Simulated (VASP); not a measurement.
## Vibrations of Te2Pd (Merenskyite): a test of the settings

How far do the zone-centre frequencies of Te2Pd (Merenskyite) depend on the numerical settings? The starting structure is a measured crystal structure from the Crystallography Open Database.

Calculated with VASP 6.6.1; Kohn-Sham DFT with plane waves and PAW; LDA.

The database entry behind the starting cell has ideal inner coordinates that were not refined, so it need not match the best structure at ambient conditions.

### Step 1. The starting structure

It takes space group P-3m1 (No. 164, trigonal). Conventional cell: a = 4.037 Å, b = 4.037 Å, c = 5.126 Å, α = 90.00°, β = 90.00°, γ = 120.00°. Nearest to Te lie 3 Pd at 2.66 Å. Pd has 6 Te at 2.66 Å nearest. Farther neighbours and most contacts between anions are not listed.

### Step 2. Reference modes

The cell comes from a relaxation at this level, not shown (70.29 Å³).

Input file INCAR:

```
SYSTEM = Te2Pd
PREC = Accurate
ENCUT = 450
EDIFF = 1E-08
NELM = 100
ISMEAR = 1
SIGMA = 0.15
LREAL = .FALSE.
ALGO = Normal
GGA = CA
NBANDS = 17
LORBIT = 11
LWAVE = .FALSE.
LCHARG = .FALSE.
KPAR = 2
IBRION = 8
ISIF = 2
```

Input file POSCAR:

```
Te2Pd
1.0
    4.0069624687      0.0000000000      0.0000000000
   -2.0034812343      3.4701312899      0.0000000000
    0.0000000000      0.0000000000      5.0550137744
Te Pd
2 1
Direct
    0.6666666667      0.3333333333      0.7328650485
    0.3333333333      0.6666666667      0.2671349515
    0.0000000000      0.0000000000      0.0000000000
```

Input file KPOINTS:

```
Automatic mesh
0
Gamma
10 10 8
0 0 0
```

PAW data sets: Te and Pd (LDA family, release 64).

On the command line:

```sh
$ mpirun -np 2 vasp_std
```

The log of the run:

```text
[banner, memory and clock lines left out]
running    2 mpi-ranks, on    1 nodes
 distrk:  each k-point on    1 cores,    2 groups
 distr:  one band on    1 cores,    1 groups

 POSCAR found type information on POSCAR TePd
 POSCAR found :  2 types and       3 ions
 LDA part: xc-table for (Slater(with rela. corr.)+CA(PZ))
 , standard interpolation
 POSCAR, INCAR and KPOINTS ok, starting setup
 FFT: planning ... GRIDC
 FFT: planning ... GRID_SOFT
 FFT: planning ... GRID
 WAVECAR not read
 entering main loop
       N       E                     dE             d eps       ncg     rms          rms(c)
DAV:   1     0.988528600348E+02    0.98853E+02   -0.84737E+03  3196   0.976E+02
DAV:   2    -0.113488586991E+02   -0.11020E+03   -0.10719E+03  3951   0.201E+02
DAV:   3    -0.154782180561E+02   -0.41294E+01   -0.40936E+01  3844   0.403E+01
DAV:   4    -0.155354896872E+02   -0.57272E-01   -0.57245E-01  4300   0.508E+00
DAV:   5    -0.155366214407E+02   -0.11318E-02   -0.11317E-02  4004   0.620E-01    0.122E+01
DAV:   6    -0.153632562890E+02    0.17337E+00   -0.12663E+00  3366   0.112E+01    0.758E+00
DAV:   7    -0.153036510442E+02    0.59605E-01   -0.59109E-01  3349   0.889E+00    0.356E+00
DAV:   8    -0.152541655426E+02    0.49486E-01   -0.16767E-01  3399   0.423E+00    0.809E-01
DAV:   9    -0.152540861657E+02    0.79377E-04   -0.72629E-03  3746   0.575E-01    0.471E-01
DAV:  10    -0.152537784476E+02    0.30772E-03   -0.18089E-03  3564   0.314E-01    0.986E-02
DAV:  11    -0.152537479621E+02    0.30486E-04   -0.18676E-04  3471   0.938E-02    0.413E-02
DAV:  12    -0.152537486724E+02   -0.71033E-06   -0.11097E-05  4022   0.206E-02    0.167E-02
DAV:  13    -0.152537483963E+02    0.27607E-06   -0.35644E-06  3647   0.161E-02    0.921E-03
DAV:  14    -0.152537483499E+02    0.46378E-07   -0.46757E-07  3574   0.663E-03    0.267E-03
DAV:  15    -0.152537483527E+02   -0.27335E-08   -0.32259E-08  3579   0.157E-03
   1 F= -.15253748E+02 E0= -.15253119E+02  d E =-.188657E-02
 Linear response reoptimize wavefunctions to high precision
DAV:   1    -0.152537483513E+02    0.13358E-08   -0.25958E-09  2569   0.478E-04
DAV:   2    -0.152537483514E+02   -0.22055E-10   -0.25865E-10  1773   0.110E-04
 Linear response DOF=           4
 Linear response progress:
  Degree of freedom:   1/  4
       N       E                     dE             d eps       ncg     rms          rms(c)
RMM:   1    -0.446606634709E-01   -0.44661E-01    0.31873E-02 33892   0.108E+00
RMM:   2    -0.437955401759E-01    0.86512E-03   -0.15098E-03 21460   0.231E-01    0.845E-02
RMM:   3    -0.437182110496E-01    0.77329E-04   -0.51672E-05 22631   0.475E-02    0.549E-02
RMM:   4    -0.436549786807E-01    0.63232E-04   -0.14840E-05 23564   0.241E-02    0.734E-03
RMM:   5    -0.436549760480E-01    0.26327E-08   -0.51474E-07 23910   0.465E-03    0.420E-03
RMM:   6    -0.436553887147E-01   -0.41267E-06   -0.28196E-07 24146   0.178E-03    0.109E-03
RMM:   7    -0.436549375832E-01    0.45113E-06   -0.79210E-08 24596   0.402E-04    0.480E-04
RMM:   8    -0.436546353529E-01    0.30223E-06    0.57616E-08 24626   0.153E-04    0.967E-05
RMM:   9    -0.436545856664E-01    0.49687E-07    0.19569E-09 24647   0.900E-05    0.438E-05
RMM:  10    -0.436545509388E-01    0.34728E-07   -0.25616E-09 25005   0.573E-05    0.994E-06
RMM:  11    -0.436545517380E-01   -0.79923E-09   -0.94841E-09 25972   0.457E-05    0.254E-06
 first order change of Fermi-energy  -0.10032E-04
 force on displaced ion       1 direction 1 :  -3.646  -0.001   0.000
 Linear response progress:
  Degree of freedom:   2/  4
       N       E                     dE             d eps       ncg     rms          rms(c)
RMM:   1    -0.558893844276E-01   -0.55889E-01    0.35871E-02  7705   0.108E+00
RMM:   2    -0.539611759244E-01    0.19282E-02   -0.16235E-03  4999   0.242E-01    0.129E-01
RMM:   3    -0.538823043821E-01    0.78872E-04   -0.25358E-04  5302   0.102E-01    0.911E-02
RMM:   4    -0.537938316560E-01    0.88473E-04   -0.82242E-05  5275   0.592E-02    0.597E-02
RMM:   5    -0.537264984888E-01    0.67333E-04   -0.16785E-05  5450   0.248E-02    0.763E-03
RMM:   6    -0.537307710503E-01   -0.42726E-05   -0.80535E-07  5527   0.386E-03    0.506E-03
RMM:   7    -0.537319037264E-01   -0.11327E-05   -0.30572E-07  5554   0.196E-03    0.955E-04
RMM:   8    -0.537311448146E-01    0.75891E-06    0.31518E-08  5626   0.734E-04    0.495E-04
RMM:   9    -0.537308045338E-01    0.34028E-06   -0.18751E-08  5739   0.139E-04    0.765E-05
RMM:  10    -0.537308445187E-01   -0.39985E-07   -0.13038E-08  5807   0.801E-05    0.439E-05
RMM:  11    -0.537308178789E-01    0.26640E-07   -0.18700E-09  5828   0.582E-05    0.974E-06
RMM:  12    -0.537308174970E-01    0.38192E-09    0.77522E-10  6050   0.482E-05    0.478E-06
 first order change of Fermi-energy   0.49881E+00
 force on displaced ion       1 direction 3 :   0.000  -0.000  -6.741
 Linear response progress:
  Degree of freedom:   3/  4
       N       E                     dE             d eps       ncg     rms          rms(c)
RMM:   1    -0.261086084339E+00   -0.26109E+00   -0.26890E-01 12888   0.338E+00
RMM:   2    -0.256694014617E+00    0.43921E-02   -0.61560E-03 11586   0.492E-01    0.147E-01
RMM:   3    -0.256917127569E+00   -0.22311E-03   -0.14908E-04 12554   0.880E-02    0.897E-02
RMM:   4    -0.257494188283E+00   -0.57706E-03   -0.26939E-04 12894   0.940E-02    0.137E-02
RMM:   5    -0.257429678326E+00    0.64510E-04   -0.67819E-06 13158   0.181E-02    0.772E-03
RMM:   6    -0.257403328290E+00    0.26350E-04   -0.32293E-06 12985   0.983E-03    0.135E-03
RMM:   7    -0.257401189827E+00    0.21385E-05   -0.38148E-07 13238   0.321E-03    0.119E-03
RMM:   8    -0.257393423255E+00    0.77666E-05   -0.31081E-07 13485   0.871E-04    0.546E-04
RMM:   9    -0.257388046315E+00    0.53769E-05   -0.90782E-09 13299   0.952E-04    0.747E-05
RMM:  10    -0.257388150509E+00   -0.10419E-06   -0.73871E-08 13689   0.247E-04    0.334E-05
RMM:  11    -0.257388232743E+00   -0.82235E-07   -0.27778E-08 13813   0.105E-04    0.158E-05
RMM:  12    -0.257388342335E+00   -0.10959E-06   -0.15848E-08 13920   0.938E-05    0.186E-06
RMM:  13    -0.257388348944E+00   -0.66090E-08    0.48162E-09 13995   0.782E-05    0.566E-07
 first order change of Fermi-energy  -0.50594E-04
 force on displaced ion       3 direction 1 :  -9.907   0.000   0.000
 Linear response progress:
  Degree of freedom:   4/  4
       N       E                     dE             d eps       ncg     rms          rms(c)
RMM:   1    -0.268716756470E+00   -0.26872E+00   -0.27328E-01  5454   0.338E+00
RMM:   2    -0.264068743156E+00    0.46480E-02   -0.62371E-03  4807   0.514E-01    0.159E-01
RMM:   3    -0.264186235565E+00   -0.11749E-03   -0.19735E-04  5198   0.990E-02    0.926E-02
RMM:   4    -0.264608519398E+00   -0.42228E-03   -0.33275E-04  5269   0.996E-02    0.160E-02
RMM:   5    -0.264557059904E+00    0.51459E-04   -0.12135E-05  5335   0.227E-02    0.849E-03
RMM:   6    -0.264542413481E+00    0.14646E-04   -0.22531E-06  5360   0.823E-03    0.199E-03
RMM:   7    -0.264540337325E+00    0.20762E-05   -0.43739E-07  5409   0.369E-03    0.119E-03
RMM:   8    -0.264531805564E+00    0.85318E-05   -0.61053E-08  5539   0.980E-04    0.527E-04
RMM:   9    -0.264526174313E+00    0.56313E-05   -0.18445E-08  5489   0.731E-04    0.105E-04
RMM:  10    -0.264526228069E+00   -0.53756E-07   -0.85147E-08  5543   0.296E-04    0.349E-05
RMM:  11    -0.264526039366E+00    0.18870E-06   -0.97830E-08  5644   0.119E-04    0.114E-05
RMM:  12    -0.264525991775E+00    0.47590E-07   -0.41504E-08  5863   0.996E-05    0.637E-06
RMM:  13    -0.264526033497E+00   -0.41721E-07   -0.55267E-08  5671   0.892E-05    0.153E-06
RMM:  14    -0.264526025598E+00    0.78983E-08   -0.44783E-08  5278   0.813E-05    0.634E-07
 first order change of Fermi-energy  -0.20769E-03
 force on displaced ion       3 direction 3 :  -0.000  -0.000  -8.558
 Linear response finished
```

It took 10 min on 2 MPI ranks of AMD EPYC 7R43, shared host; peak memory 1.6 GiB; 19 min of CPU time.

The logs omit lines about the potential files and the build; timing stands in the text.

Parts of OUTCAR (step 2):

```text
ion  position               nearest neighbor table
   1  0.667  0.333  0.733-   3 2.68   3 2.68   3 2.68   2 3.30   2 3.30   2 3.30   2 3.56   2 3.56
                             2 3.56
   2  0.333  0.667  0.267-   3 2.68   3 2.68   3 2.68   1 3.30   1 3.30   1 3.30   1 3.56   1 3.56
                             1 3.56
   3  0.000  0.000  0.000-   1 2.68   2 2.68   2 2.68   1 2.68   1 2.68   2 2.68

  LATTYP: Found a hexagonal cell.
 ALAT       =     4.0069624687
 C/A-ratio  =     1.2615575549

 Subroutine GETGRP returns: Found 12 space group operations
 (whereof 12 operations were pure point group operations)

The static configuration has the point symmetry D_3d.

 Found     94 irreducible k-points:

   k-points           NKPTS =     94   k-points in BZ     NKDIM =     94   number of bands    NBANDS=     17

   dimension x,y,z NGX =    28 NGY =   28 NGZ =   36
   dimension x,y,z NGXF=    56 NGYF=   56 NGZF=   72

   ENCUT  =  450.0 eV  33.07 Ry    5.75 a.u.   6.93  6.93  8.74*2*pi/ulx,y,z

   NELECT =      22.0000    total number of electrons

 k-points in reciprocal lattice and weights: Automatic mesh
   0.00000000  0.00000000  0.00000000       0.001
   0.10000000 -0.00000000  0.00000000       0.007
   0.20000000 -0.00000000  0.00000000       0.007
   0.30000000  0.00000000  0.00000000       0.007
   0.40000000  0.00000000  0.00000000       0.007
   0.50000000 -0.00000000  0.00000000       0.004
   0.10000000  0.10000000  0.00000000       0.007
   0.20000000  0.10000000  0.00000000       0.015
   0.30000000  0.10000000  0.00000000       0.015
[...]
0.40000000  0.20000000  0.50000000       0.007
   0.30000000  0.30000000  0.50000000       0.007

 average (electrostatic) potential at core
       1 -87.0690       2 -87.0690       3 -72.9119

  Total       -0.0011631     -0.0011631     -0.0009191     -0.0000000      0.0000000      0.0000000
  in kB       -0.0265110     -0.0265110     -0.0209496     -0.0000000      0.0000000      0.0000000
  external PRESSURE =      -0.0246572 kB  Pullay stress =       0.0000000 kB

  energy-cutoff  :      450.00
  volume of cell :       70.29
      direct lattice vectors                 reciprocal lattice vectors
     4.006962469  0.000000000  0.000000000     0.249565602  0.144086767  0.000000000
    -2.003481234  3.470131290  0.000000000     0.000000000  0.288173535  0.000000000
     0.000000000  0.000000000  5.055013774     0.000000000  0.000000000  0.197823398

 POSITION                                       TOTAL-FORCE (eV/Angst)
 -----------------------------------------------------------------------------------
      2.00348      1.15671      3.70464        -0.000000     -0.000000     -0.000020
     -0.00000      2.31342      1.35037         0.000000      0.000000      0.000020
      0.00000      0.00000      0.00000        -0.000000      0.000000     -0.000000
 -----------------------------------------------------------------------------------
    total drift:                                0.000000     -0.000000      0.000000

 Eigenvectors and eigenvalues of the dynamical matrix
 ----------------------------------------------------

   1 f  =    5.677423 THz    35.672302 2PiTHz  189.378453 cm-1    23.479925 meV
             X         Y         Z           dx          dy          dz
      2.003481  1.156710  3.704643    -0.284384   -0.257305   -0.000000
     -0.000000  2.313421  1.350371    -0.284384   -0.257305    0.000000
      0.000000  0.000000  0.000000     0.622991    0.563669    0.000000

   2 f  =    5.677423 THz    35.672302 2PiTHz  189.378453 cm-1    23.479925 meV
             X         Y         Z           dx          dy          dz
      2.003481  1.156710  3.704643    -0.257305    0.284384   -0.000000
     -0.000000  2.313421  1.350371    -0.257305    0.284384    0.000000
      0.000000  0.000000  0.000000     0.563669   -0.622991   -0.000000

   3 f  =    5.278482 THz    33.165680 2PiTHz  176.071207 cm-1    21.830038 meV
             X         Y         Z           dx          dy          dz
      2.003481  1.156710  3.704643     0.000000    0.000000   -0.383805
     -0.000000  2.313421  1.350371     0.000000    0.000000   -0.383805
      0.000000  0.000000  0.000000    -0.000000   -0.000000    0.839874

   4 f  =    4.197092 THz    26.371108 2PiTHz  139.999928 cm-1    17.357771 meV
             X         Y         Z           dx          dy          dz
      2.003481  1.156710  3.704643     0.000000   -0.000000   -0.707107
     -0.000000  2.313421  1.350371     0.000000   -0.000000    0.707107
      0.000000  0.000000  0.000000    -0.000000    0.000000    0.000000

   5 f  =    2.118142 THz    13.308678 2PiTHz   70.653609 cm-1     8.759927 meV
             X         Y         Z           dx          dy          dz
      2.003481  1.156710  3.704643    -0.524320   -0.474435    0.000000
     -0.000000  2.313421  1.350371     0.524320    0.474435    0.000000
      0.000000  0.000000  0.000000    -0.000000    0.000000   -0.000000

   6 f  =    2.118142 THz    13.308678 2PiTHz   70.653609 cm-1     8.759927 meV
             X         Y         Z           dx          dy          dz
      2.003481  1.156710  3.704643    -0.474435    0.524320   -0.000000
     -0.000000  2.313421  1.350371     0.474435   -0.524320    0.000000
      0.000000  0.000000  0.000000     0.000000   -0.000000    0.000000

   7 f/i=    0.000789 THz     0.004954 2PiTHz    0.026302 cm-1     0.003261 meV
             X         Y         Z           dx          dy          dz
      2.003481  1.156710  3.704643     0.590263   -0.067155    0.000000
     -0.000000  2.313421  1.350371     0.590263   -0.067155    0.000000
      0.000000  0.000000  0.000000     0.538889   -0.061310    0.000000

   8 f/i=    0.000789 THz     0.004954 2PiTHz    0.026302 cm-1     0.003261 meV
             X         Y         Z           dx          dy          dz
      2.003481  1.156710  3.704643     0.067155    0.590263   -0.000000
     -0.000000  2.313421  1.350371     0.067155    0.590263   -0.000000
      0.000000  0.000000  0.000000     0.061310    0.538889   -0.000000

   9 f/i=    0.001882 THz     0.011827 2PiTHz    0.062787 cm-1     0.007785 meV
             X         Y         Z           dx          dy          dz
      2.003481  1.156710  3.704643    -0.000000    0.000000    0.593881
     -0.000000  2.313421  1.350371    -0.000000    0.000000    0.593881
      0.000000  0.000000  0.000000    -0.000000    0.000000    0.542782

 ELASTIC MODULI CONTR FROM IONIC RELAXATION (kBar)
 Direction    XX          YY          ZZ          XY          YZ          ZX
 --------------------------------------------------------------------------------
 XX        -479.8091    -63.5401   -245.6897     -0.0000    306.3104      0.0000
 YY         -63.5401   -479.8091   -245.6897     -0.0000   -306.3104     -0.0000
 ZZ        -245.6897   -245.6897   -222.1902     -0.0000     -0.0000      0.0000
 XY          -0.0000     -0.0000     -0.0000   -208.1345     -0.0000    222.6369
 YZ         306.3104   -306.3104     -0.0000     -0.0000   -450.7953     -0.0000
 ZX           0.0000     -0.0000      0.0000    222.6369     -0.0000   -238.1498
 --------------------------------------------------------------------------------
```

Energies printed during the response cycles are not total energies of the cell.

Reference: the zone-centre modes are Eu 189.4, A2u 176.1, A1g 140.0, Eg 70.7 cm⁻¹.

### Step 3. Modes with a 6×6×4 mesh

Against step 2 the input has a 6×6×4 mesh.

INCAR is that of step 2.

POSCAR is that of step 2.

Input file KPOINTS:

```
Automatic mesh
0
Gamma
6 6 4
0 0 0
```

On the command line:

```sh
$ mpirun -np 2 vasp_std
```

The log of the run:

```text
[... set-up lines as in an earlier step ...]
 entering main loop
       N       E                     dE             d eps       ncg     rms          rms(c)
DAV:   1     0.997773119332E+02    0.99777E+02   -0.84488E+03   816   0.979E+02
DAV:   2    -0.112585838393E+02   -0.11104E+03   -0.10773E+03  1020   0.201E+02
DAV:   3    -0.154668248230E+02   -0.42082E+01   -0.41742E+01  1022   0.408E+01
DAV:   4    -0.155246842726E+02   -0.57859E-01   -0.57842E-01  1089   0.505E+00
[...]
DAV:  13    -0.152428642608E+02    0.45162E-06   -0.38299E-06   961   0.163E-02    0.964E-03
DAV:  14    -0.152428642375E+02    0.23318E-07   -0.40642E-07   886   0.588E-03    0.254E-03
DAV:  15    -0.152428642400E+02   -0.24593E-08   -0.35144E-08   934   0.162E-03
   1 F= -.15242864E+02 E0= -.15243141E+02  d E =0.831445E-03
 Linear response reoptimize wavefunctions to high precision
DAV:   1    -0.152428642387E+02    0.12701E-08   -0.28776E-09   623   0.450E-04
DAV:   2    -0.152428642387E+02   -0.14097E-10   -0.25014E-10   427   0.105E-04
 Linear response DOF=           4
 Linear response progress:
[...]
RMM:  12    -0.257448672137E+00   -0.73963E-07    0.93972E-09  2792   0.243E-05    0.318E-06
RMM:  13    -0.257448708677E+00   -0.36540E-07    0.86095E-09  2741   0.112E-05    0.580E-07
RMM:  14    -0.257448699119E+00    0.95589E-08    0.22158E-09  2255   0.595E-06    0.295E-07
 first order change of Fermi-energy  -0.19483E-03
 force on displaced ion       3 direction 1 : -10.003   0.000   0.000
 Linear response progress:
  Degree of freedom:   4/  4
       N       E                     dE             d eps       ncg     rms          rms(c)
RMM:   1    -0.268561969691E+00   -0.26856E+00   -0.27181E-01  1396   0.335E+00
RMM:   2    -0.264008695492E+00    0.45533E-02   -0.62212E-03  1229   0.512E-01    0.158E-01
RMM:   3    -0.264125970482E+00   -0.11727E-03   -0.19365E-04  1319   0.981E-02    0.914E-02
RMM:   4    -0.264543108895E+00   -0.41714E-03   -0.32149E-04  1335   0.974E-02    0.158E-02
[...]
RMM:  11    -0.264463899386E+00   -0.47090E-07   -0.11157E-08  1401   0.295E-05    0.852E-06
RMM:  12    -0.264463913354E+00   -0.13968E-07   -0.24490E-08  1443   0.124E-05    0.193E-06
RMM:  13    -0.264463906174E+00    0.71803E-08    0.74167E-09  1379   0.912E-06    0.103E-06
 first order change of Fermi-energy  -0.55975E-03
 force on displaced ion       3 direction 3 :   0.000  -0.000  -8.353
 Linear response finished
```

Run time: 2.6 min. Hardware: 2 MPI ranks; peak memory 0.5 GiB.

Parts of OUTCAR (step 3):

```text
  Total        0.0162170      0.0162170     -0.0761837      0.0000000      0.0000000      0.0000000
  in kB        0.3696551      0.3696551     -1.7365569      0.0000000      0.0000000      0.0000000
  external PRESSURE =      -0.3324156 kB  Pullay stress =       0.0000000 kB

 POSITION                                       TOTAL-FORCE (eV/Angst)
 -----------------------------------------------------------------------------------
      2.00348      1.15671      3.70464         0.000000     -0.000000      0.052503
     -0.00000      2.31342      1.35037        -0.000000      0.000000     -0.052503
      0.00000      0.00000      0.00000        -0.000000      0.000000     -0.000000
 -----------------------------------------------------------------------------------
    total drift:                                0.000000     -0.000000      0.000000

[... 1 part as in an earlier step ...]

[... 1 further part left out ...]
```

With a 6×6×4 mesh the modes are Eu 190.3, A2u 173.9, A1g 132.0, Eg 65.3 cm⁻¹; the largest shift is -8.0 cm⁻¹, in A1g, from the reference.

(Part 1 of 2 ends here.)

[Lines on the potential files, build, host, timing and source positions are cut from VASP's logs without a mark.]

[Logs are printed without paths, hosts, clocks, repeated set-up lines and the standing remarks that a program may print on its own settings, such as how far it seeks lower states.]

[Hosts, paths, dates, database ids (printed as entryN), source tags and the programs' standing remarks are cut or masked in the printed files.]
